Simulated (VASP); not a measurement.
# A slab model of a single sheet of Al2ZnS4

How does a single sheet of Al2ZnS4 behave as a surface?

Main program and level: VASP 6.6.1; PBEsol; plane waves and PAW (S, Al, Zn).

Report form: the programs' logs are mostly left out.

## 1. Starting point

The cell holds 7 atoms: 4 S, 2 Al and 1 Zn. Cell: a = 3.685 Å, b = 3.685 Å, c = 23.997 Å, α = 90.0°, β = 90.0°, γ = 120.0°. It derives from Al2ZnS4. 1 sheet cut from a layered arrangement of the crystal. Vacuum lies along c.

As a file:

```cif
data_structure
_symmetry_space_group_name_H-M 'P 1'
_symmetry_Int_Tables_number 1
_cell_length_a 3.6849
_cell_length_b 3.6849
_cell_length_c 23.9971
_cell_angle_alpha 90.000
_cell_angle_beta 90.000
_cell_angle_gamma 120.000
_cell_volume 282.19
loop_
_atom_site_label
_atom_site_type_symbol
_atom_site_fract_x
_atom_site_fract_y
_atom_site_fract_z
_atom_site_occupancy
S1 S 0.00000 0.00000 0.68746 1
S2 S 0.66667 0.33333 0.55665 1
S3 S 0.00000 0.00000 0.45076 1
S4 S 0.66667 0.33333 0.31254 1
Al5 Al 0.66667 0.33333 0.65040 1
Al6 Al 0.33333 0.66667 0.49821 1
Zn7 Zn 0.00000 0.00000 0.34273 1
```

## 2. Relaxing the slab

All atoms relax at the fixed cell.

Input file INCAR:

```
SYSTEM = Al2ZnS4
PREC = Normal
ENCUT = 300
EDIFF = 1E-05
NELM = 120
ISMEAR = 0
SIGMA = 0.05
LREAL = .FALSE.
ALGO = Fast
GGA = PS
NBANDS = 28
LORBIT = 11
LWAVE = .FALSE.
LCHARG = .FALSE.
KPAR = 4
IBRION = 2
NSW = 40
ISIF = 2
EDIFFG = -0.03
POTIM = 0.4
MAXMIX = 40
IDIPOL = 3
LDIPOL = .TRUE.
DIPOL = 0.5 0.5 0.5
```

Input file POSCAR:

```
Al2ZnS4
1.0
    3.6848735720      0.0000000000      0.0000000000
   -1.8424367860      3.1911941230      0.0000000000
    0.0000000000      0.0000000000     23.9971466328
S Al Zn
4 2 1
Direct
    0.0000000000      0.0000000000      0.6874628420
    0.6666666670      0.3333333330      0.5566536030
    0.0000000000      0.0000000000      0.4507597440
    0.6666666670      0.3333333330      0.3125371580
    0.6666666670      0.3333333330      0.6504040760
    0.3333333330      0.6666666670      0.4982105460
    0.0000000000      0.0000000000      0.3427260130
```

Input file KPOINTS:

```
Automatic mesh
0
Gamma
9 9 1
0 0 0
```

Potentials, in the order of the species: S, Al and Zn (PBE family, release 64).

On the command line:

```bash
mpirun -np 4 vasp_std
```

The job ended after 86 s (4 MPI ranks of Intel Xeon Platinum 8175M at 2.50GHz (Skylake/Cascade Lake), shared host; peak memory 0.79 GiB; 5 min of CPU time).

The PAW data sets were made with PBE, which is usual practice but a small mismatch for other functionals. The run keeps the 6 symmetry operations of its start, so it cannot find a distortion of lower symmetry.

Relaxation path:

```
step  energy less that of the first step (eV)  largest force (eV/Å)
   1                                   0.0000                0.5067
   2                                  -0.0172                0.2891
   3                                  -0.0208                0.2741
   4                                  -0.0290                0.1899
   5                                  -0.0337                0.1555
   6                                  -0.0339                0.1175
   7                                  -0.0351                0.0305
   8                                  -0.0351                0.0414
   9                                  -0.0352                0.0334
  10                                  -0.0352                0.0326
  11                                  -0.0352                0.0304
  12                                  -0.0353                0.0113
```

The atoms that moved most (Å):

```
atom     dx     dy      dz  length
  S4  0.000  0.000   0.077   0.077
 Zn7  0.000  0.000  -0.061   0.061
 Al5  0.000  0.000  -0.038   0.038
  S3  0.000  0.000   0.025   0.025
 Al6  0.000  0.000  -0.019   0.019
  S2  0.000  0.000   0.009   0.009
  S1  0.000  0.000   0.007   0.007
```

Final coordinates:

```xyz
7
Lattice="3.6849 0.0000 0.0000 -1.8424 3.1912 0.0000 0.0000 0.0000 23.9971" Properties=species:S:1:pos:R:3
S     0.0000    0.0000   16.5040
S     1.8424    1.0637   13.3671
S     0.0000    0.0000   10.8423
S     1.8424    1.0637    7.5773
Al    1.8424    1.0637   15.5699
Al    0.0000    2.1275   11.9365
Zn    0.0000    0.0000    8.1630
```

Numbers from this step:

| Item | Value |
| --- | --- |
| electronic cycles | 90 |
| electrons | 42 |
| free energy (TOTEN) | -33.41 eV |
| energy at zero smearing | -33.41 eV |
| Fermi energy | 0.0384 eV |
| labelled metallic, from the levels on this mesh | yes |
| dipole moment | 0, 0, -0.2157 e·Å |

The run ended after 12 ionic steps, 0.035 eV below its first step, once the forces on the free atoms met EDIFFG = -0.03.

Only the dipole across the slab is computed (IDIPOL = 3); zeros along the plane are no results.

VASP counts the dipole in electrons times Å, so a positive number points the physical dipole along −c.

## 3. Vacuum level and density of states

A static run writes the electrostatic potential without exchange and correlation (LVHAR), which is flat in the vacuum and gives the level to count from. The dipole correction cancels the field that unlike faces would set up across the vacuum.

Input file INCAR:

```
SYSTEM = Al2ZnS4
PREC = Normal
ENCUT = 300
EDIFF = 1E-06
NELM = 120
ISMEAR = 0
SIGMA = 0.05
LREAL = .FALSE.
ALGO = Fast
GGA = PS
NBANDS = 39
LORBIT = 11
LWAVE = .FALSE.
LCHARG = .TRUE.
IDIPOL = 3
LDIPOL = .TRUE.
DIPOL = 0.5 0.5 0.5
LVHAR = .TRUE.
LVACPOTAV = .TRUE.
LELF = .TRUE.
NEDOS = 1500
```

Input file POSCAR:

```
Al2ZnS4
1.0
    3.6848735720      0.0000000000      0.0000000000
   -1.8424367860      3.1911941230      0.0000000000
    0.0000000000      0.0000000000     23.9971466328
S Al Zn
4 2 1
Direct
    0.0000000000      0.0000000000      0.6877466542
    0.6666666670      0.3333333330      0.5570276422
    0.0000000000      0.0000000000      0.4518161243
    0.6666666670      0.3333333330      0.3157566458
    0.6666666670      0.3333333330      0.6488249233
    0.3333333330      0.6666666670      0.4974146759
    0.0000000000      0.0000000000      0.3401673162
```

KPOINTS is that of step 2.

Input file KPOINTS_OPT:

```
Line mode
14
Line-mode
Reciprocal
  0.00000000   0.00000000   0.00000000 GAMMA
  0.50000000   0.00000000   0.00000000 M

  0.50000000   0.00000000   0.00000000 M
  0.33333333   0.33333333   0.00000000 K

  0.33333333   0.33333333   0.00000000 K
  0.00000000   0.00000000   0.00000000 GAMMA
```

On the command line:

```bash
mpirun -np 4 vasp_std
```

It took 40 s on 4 MPI ranks; peak memory 0.62 GiB.

Numbers from this step:

| Property | Result |
| --- | --- |
| electronic cycles | 25 |
| Fermi energy | 0.039 eV |
| DOS at the Fermi level | 3.059 states/eV/cell |
| dipole moment | 0, 0, -0.2154 e·Å |
| vacuum levels | 3.287, 6.602 eV |
| work functions of the upper and lower face | 3.248, 6.563 eV |

Electronic bands along the path, in eV, zero at the Fermi level; # counts the bands kept:

```
          point    #14    #15    #16    #17    #18   #19   #20   #21
              Γ  -2.61  -1.38   0.14   0.20   0.20  1.51  1.99  2.67
0.46 of the way  -2.57  -2.06  -1.10  -0.57   0.82  1.51  2.32  3.32
              M  -3.04  -2.82  -1.37  -0.84  -0.05  0.54  1.46  2.94
0.46 of the way  -3.49  -2.74  -2.16  -0.71   0.66  1.51  1.88  3.05
              K  -3.96  -3.16  -2.53  -0.62   0.79  2.19  3.22  3.32
0.46 of the way  -3.28  -2.54  -1.51  -0.90   1.42  2.06  2.24  2.65
              Γ  -2.61  -1.38   0.14   0.20   0.20  1.51  1.99  2.67
```

Of the projections kept (S, Al, Zn), the largest for each band there; the rest of the weight can lie on other orbitals:

```
point     #14     #15     #16     #17      #18      #19      #20      #21
    Γ  S 0.91  S 0.77  S 0.59  S 0.67   S 0.67   S 0.55  Al 0.55  Al 0.91
    M  S 0.81  S 0.98  S 0.66  S 0.81  Al 0.54  Al 0.61   S 0.56  Al 0.49
    K  S 0.87  S 0.60  S 0.85  S 0.85  Al 0.52   S 0.52   S 0.65   S 0.48
    Γ  S 0.91  S 0.77  S 0.59  S 0.67   S 0.67   S 0.55  Al 0.55  Al 0.91
```

The density of states has structure finer than the step of the table below, so its rows give means over 1 eV, whole bins alone (the curve runs from -12.0 to 7.93 eV). Peaks (eV: height): total -6.3: 18.4, -5.9: 22.7, -5.4: 10.7, 5.6: 10.8; S s -11.8: 2.85, 4.3: 0.391; S p -6.4: 3.08, -5.4: 3.59, -2.8: 4.32, -2.6: 3.36; Al s -8.4: 0.705, -7.6: 0.643, 1.7: 0.617, 2.0: 0.715; Al p 3.0: 0.814, 3.2: 0.623, 3.6: 0.708, 5.6: 0.708.

Means over bins of 0.076 eV. Density of states against energy, zero at the Fermi level; means over each step; 7 of 8 lines; values in states/eV/cell:

```
energy (eV)  total      S s     S p     Al s     Al p     Zn s     Zn p
        -10      0        0       0        0        0        0        0
         -9  0.332  0.00393  0.0901   0.0488  0.00532   1.8e-5   1.1e-6
         -8   2.24   0.0848   0.600    0.306   0.0320  0.00137  0.00106
         -7   2.14   0.0381   0.475    0.106   0.0501   0.0117  0.00367
         -6   12.1   0.0844    1.40   0.0584    0.160   0.0835   0.0260
         -5   4.79   0.0710    1.76   0.0519    0.178    0.107   0.0141
         -4   3.94   0.0569    1.60   0.0154    0.114    0.158   0.0277
         -3   4.10   0.0349    1.89   0.0138   0.0582   0.0469    0.112
         -2   1.14   0.0138   0.448  0.00271  0.00416   0.0406    0.111
         -1   2.95   0.0352    1.28  0.00947  0.00730   0.0430    0.155
          0  0.813   0.0207   0.198   0.0354   0.0311  0.00113   0.0355
          1   2.35   0.0860   0.287    0.265    0.109   3.2e-4  0.00153
          2   2.90    0.120   0.477    0.361    0.110  0.00129  0.00471
          3   3.05   0.0826   0.205   0.0628    0.302  0.00974  0.00990
          4   4.83    0.162   0.448   0.0562    0.382    0.125   0.0774
          5   5.24   0.0846   0.508   0.0412    0.270    0.183    0.128
          6   6.28    0.106   0.572   0.0521    0.335   0.0894    0.146
          7   5.76   0.0550   0.541   0.0301    0.189   0.0811    0.154
```

The planar average of the electrostatic potential oscillates, so the rows of the table below give means over windows of 1 Å about each position, cut where the curve ends. Its maxima inside the range that stand out by 2 % of the span (Å: eV): 1.2: 6.57, 9.4: 3.76, 11.4: -9.55, 12.7: -4.99, 14.3: 0.508. Its minima: 7.7: -12.0, 10.9: -11.8, 11.9: -11.3, 13.3: -11.0, 16.3: -14.5.

Zero at the Fermi level. Table of planar average of the electrostatic potential by height; means over each step:

height (Å), planar average of the electrostatic potential (eV) and a bar from the least value:
```
        0        6.0 #############################
        1        6.6 ##############################
        2        6.6 ##############################
        3        6.6 ##############################
        4        6.6 ##############################
        5        6.5 ##############################
        6        6.1 #############################
        7       -2.0 #################
        8       -7.4 #########
        9        1.9 #######################
       10        0.5 #####################
       11      -10.4 #####
       12       -9.6 ######
       13       -8.2 ########
       14       -3.3 ###############
       15       -5.3 #############
       16      -13.7 
       17       -6.0 ###########
       18        2.7 ########################
       19        3.2 #########################
       20        3.2 #########################
       21        3.3 #########################
       22        3.3 #########################
       23        3.3 #########################
```

Density of states in the PAW spheres, an atom over height of the layer and energy from the Fermi level.

Values in states/eV, 22 rows by 7 columns, each cell a mean:
```
0.03 0.01 0.04 0.08 0.01 0.09 0.09
0.12 0.06 0.02 0.02 0.00 0.09 0.05
0.22 0.11 0.01 0.01 0.00 0.05 0.03
0.11 0.06 0.00 0.00 0.00 0.01 0.00
1.16 0.49 0.03 0.01 0.01 0.00 0.00
1.61 0.42 0.13 0.02 0.02 0.00 0.01
1.06 0.37 0.16 0.01 0.03 0.01 0.01
0.93 0.45 0.12 0.01 0.04 0.01 0.01
0.40 0.28 0.02 0.00 0.01 0.00 0.00
0.53 0.36 0.02 0.00 0.01 0.00 0.00
0.33 0.22 0.01 0.00 0.00 0.00 0.00
0.13 0.12 0.20 0.01 0.11 0.00 0.01
0.54 0.50 1.03 0.05 0.63 0.01 0.04
0.32 0.31 1.07 0.05 0.71 0.02 0.05
0.16 0.16 0.83 0.05 0.66 0.02 0.06
0.10 0.14 0.56 0.05 0.50 0.02 0.09
0.19 0.29 0.77 0.07 0.75 0.05 0.22
0.16 0.30 0.55 0.07 0.56 0.03 0.15
0.15 0.31 0.41 0.10 0.61 0.03 0.41
0.29 0.56 0.51 0.14 0.68 0.05 0.58
0.16 0.34 0.45 0.12 0.46 0.05 0.60
0.19 0.45 0.42 0.09 0.25 0.12 1.23
```
Columns: height of the layer (Å) from 7.6 to 16.5 (not evenly spaced); rows upwards: energy from the Fermi level (eV) from -4.9 to 0.5.

ELF in the ca plane at fractional y = 0.000, with atoms of S and Zn within 0.2 Å of it. It is the smooth field of the valence electrons, not physical close to the nuclei.

Ten even steps from '0' (0.00) to '9' (0.88), each cell a mean:
```
00000000000000110001210011499768851000000379
00000000000000000012221121389999841112100269
00000000000000011234443221147899732455421258
00000000000000002356776531013455435898753235
00000000000000122467777631000122237999864223
00000000000000212467776531001344336899764234
00000000000000101245554321136788633577532247
00000000000000000012222221279999841233210268
00000000000000000011210011499878851000000379
00000000000000220001200011499637851000000378
```
Columns run along c (16.0 Å, from fractional 0.00 to 0.67 of the cell), rows up along a (3.7 Å). Atoms in or near the plane, at fractional coordinates: S at (0.45, 0.00), Zn at (0.34, 0.00).

Electrostatic potential energy in the ca plane at fractional y = 0.000, with atoms of S and Zn within 0.2 Å of it. With pseudopotentials it is smooth inside the atoms' cores, unlike the true potential.

Values in eV, 6 rows by 16 columns, each cell a mean:
```
  6   7   7   7   7   6   5  -5  -8  -2 -22 -20   2   3   3  -5
  6   7   7   7   7   7   6   0  -3   3  -3  -4   0   1   1  -2
  6   7   7   7   7   7   5   0   3   5   3  -3  -4  -2   0  -6
  6   7   7   7   7   7   6   1   2   4   2  -2  -3  -1   0  -5
  6   7   7   7   7   6   5  -2  -6   2  -9  -8   1   2   2  -2
  6   7   7   7   7   6   5  -6  -8  -3 -25 -22   2   3   3  -7
```
Columns run along c (16.0 Å, from fractional 0.00 to 0.67 of the cell; values clipped at the 3rd and 97th percentile), rows up along a (3.7 Å). Atoms in or near the plane, at fractional coordinates: S at (0.45, 0.00), Zn at (0.34, 0.00).

Valence density in the ca plane at fractional y = 0.000, with atoms of S and Zn within 0.2 Å of it. It is the smooth field of the valence electrons, not physical close to the nuclei.

Values in units of 1e0 e/Å³, 6 rows by 16 columns, each cell a mean:
```
0.0 0.0 0.0 0.0 0.0 0.0 0.0 1.5 6.0 0.3 0.8 0.8 0.1 0.0 0.0 0.4
0.0 0.0 0.0 0.0 0.0 0.0 0.0 0.3 0.4 0.1 0.4 0.4 0.2 0.2 0.1 0.2
0.0 0.0 0.0 0.0 0.0 0.0 0.1 0.3 0.2 0.0 0.1 0.2 0.2 0.4 0.2 0.1
0.0 0.0 0.0 0.0 0.0 0.0 0.1 0.3 0.2 0.0 0.1 0.2 0.2 0.3 0.1 0.1
0.0 0.0 0.0 0.0 0.0 0.0 0.0 0.4 0.9 0.1 0.6 0.6 0.1 0.1 0.1 0.3
0.0 0.0 0.0 0.0 0.0 0.0 0.0 2.4 9.3 0.3 0.8 0.8 0.1 0.0 0.0 0.4
```
Columns run along c (16.0 Å, from fractional 0.00 to 0.67 of the cell), rows up along a (3.7 Å). Atoms in or near the plane, at fractional coordinates: S at (0.45, 0.00), Zn at (0.34, 0.00).

The map of layer states is cut here 0.5 eV above the Fermi level, so it leaves out the states above that, and it starts at -5 eV, leaving out a taller peak below that would set the scale.

The vacuum level lies 3.25 eV above the Fermi level at the upper face; the two faces differ by 3.32 eV, the step that the slab's dipole of -0.215 e·Å makes.

VASP counts the dipole in electrons times Å, so a positive number points the physical dipole along −c.

The program found no field-free point at its default tolerance, but its printed level agrees with the flat part of the planar average.

On this mesh the fine structure of the density of states is sampling noise, and high empty states may be cut by the number of bands.

## 4. Derived quantities

This step: slab, PBEsol; plane waves and PAW (VASP 6.6.1).

Derived from the runs above.

## 5. Slab, other settings

This step: PBEsol; plane waves and PAW (S, Al, Zn) (VASP 6.6.1).

The run is repeated with some settings moved, to see what they change.

Input file INCAR:

```
SYSTEM = Al2ZnS4
PREC = Normal
ENCUT = 300
EDIFF = 1E-06
NELM = 120
ISMEAR = 0
SIGMA = 0.05
LREAL = On
ALGO = Fast
GGA = PS
NBANDS = 33
LORBIT = 11
LWAVE = .FALSE.
LCHARG = .FALSE.
KPAR = 4
IDIPOL = 3
LDIPOL = .TRUE.
DIPOL = 0.5 0.5 0.5
LVHAR = .TRUE.
LVACPOTAV = .TRUE.
LMAXMIX = 6
```

POSCAR is that of step 3.

KPOINTS is that of step 3.

On the command line:

```bash
mpirun -np 4 vasp_std
```

Run time: 21 s. Hardware: 4 MPI ranks; peak memory 0.71 GiB; 72 s of CPU time.

Settings moved on purpose: LMAXMIX = 6, LREAL = On and NBANDS = 33. The run ended without an error; the comparison shows what it cost.

Side by side:

```
                    quantity  this run  the run it repeats  difference
energy at zero smearing (eV)   -33.409             -33.412     0.00323
    free energy (TOTEN) (eV)   -33.411             -33.414     0.00323
```

The total energy moves by 0.5 meV an atom.

## 6. Summary of results

| Quantity | Value |
| --- | --- |
| work function of the slab | 3.25 eV |

**Reading.** The work function is 3.25 eV at the upper face and 6.56 eV at the lower. The atom that ends on top (S) moved outwards by 0.01 Å, counted from the mean of all atoms. The cell in the plane was kept as given and was not relaxed here.

[Lines on the potential files, build, host, timing and source positions are cut from VASP's logs without a mark.]

[Logs are printed without paths, hosts, clocks, repeated set-up lines and the standing remarks that a program may print on its own settings, such as how far it seeks lower states.]

[Hosts, paths, dates, database ids (printed as entryN), source tags and the programs' standing remarks are cut or masked in the printed files.]

[In band tables of VASP the shares of atoms and orbitals are scaled to a sum of 1 inside the atoms' spheres.]

[Runs that stopped without an error message from VASP are left out.]
